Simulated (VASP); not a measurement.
Write the native input for VASP 6.6.1 that does the following.

| Property | Result |
| --- | --- |
| Task | single point |
| Functional | PBE |
| Potentials or basis | VASP PAW PBE potentials, release 64 (La, As) |
| Cutoff | 520 eV |
| k mesh | 5 × 5 × 5 |
| Occupations | fermi-dirac, width 0.05 eV |
| Spin | no spin polarisation |
| Further INCAR settings | ALGO = Normal; EDIFF = 1e-07; NBANDS = 36 |

The structure of LaAs3 lies in POSCAR:

```
LaAs3
1.0
    6.3138840257      0.0000000000      0.0000000000
   -3.1569420129      5.4679839628      0.0000000000
    0.0000000000      0.0000000000      5.8198250000
La As
2 6
Direct
    0.6604440000      0.3263550000      0.2457300000
    0.3314130000      0.6619310000      0.7475010000
    0.8082840000      0.2030220000      0.7519520000
    0.3939670000      0.2006200000      0.7534750000
    0.8095990000      0.6142150000      0.7485440000
    0.6204250000      0.8099680000      0.2517530000
    0.2010620000      0.8097250000      0.2510280000
    0.2008610000      0.3926920000      0.2415400000
```

The cell comes from a database or a generator and needn't be the stable form of this composition.

The cell isn't the ideal one: atoms moved at random, drawn with an rms of 0.05 Å.

These files were run (other wordings do the same):

INCAR

```
PREC     = Accurate       # precision mode
ENCUT    = 520            # plane-wave cutoff, eV
EDIFF    = 1E-7           # SCF threshold, eV
ISMEAR   = -1             # smearing method
SIGMA    = 0.05           # smearing width, eV
LREAL    = F              # projectors in reciprocal space
LASPH    = T              # aspherical terms in the spheres
NELM     = 80             # most SCF steps
ALGO     = Normal         # electronic algorithm
ISIF     = 2              # what is computed and relaxed
LWAVE    = F              # write WAVECAR
LCHARG   = F              # write CHGCAR
GGA      = PE             # functional
NBANDS   = 36             # bands
```

KPOINTS

```
regular mesh
0
Gamma
  5 5 5
```

Potentials or basis: VASP PAW PBE potentials, release 64 (La, As).

Launch:

```console
$ cat potpaw_PBE.64/La/POTCAR potpaw_PBE.64/As/POTCAR > POTCAR
$ mpirun -np 1 vasp_std > vasp.out
```

Results of the run:

```yaml
Pressure: -1.0 GPa
Largest_force: 0.508 eV/Å
Band_gap_on_the_k_mesh: none (metal or under the smearing width)
```

Run time: 11 min on 1 thread of AMD EPYC 7R43 64-Core Processor (Zen 3), on a shared host, peak memory 0.55 GiB.
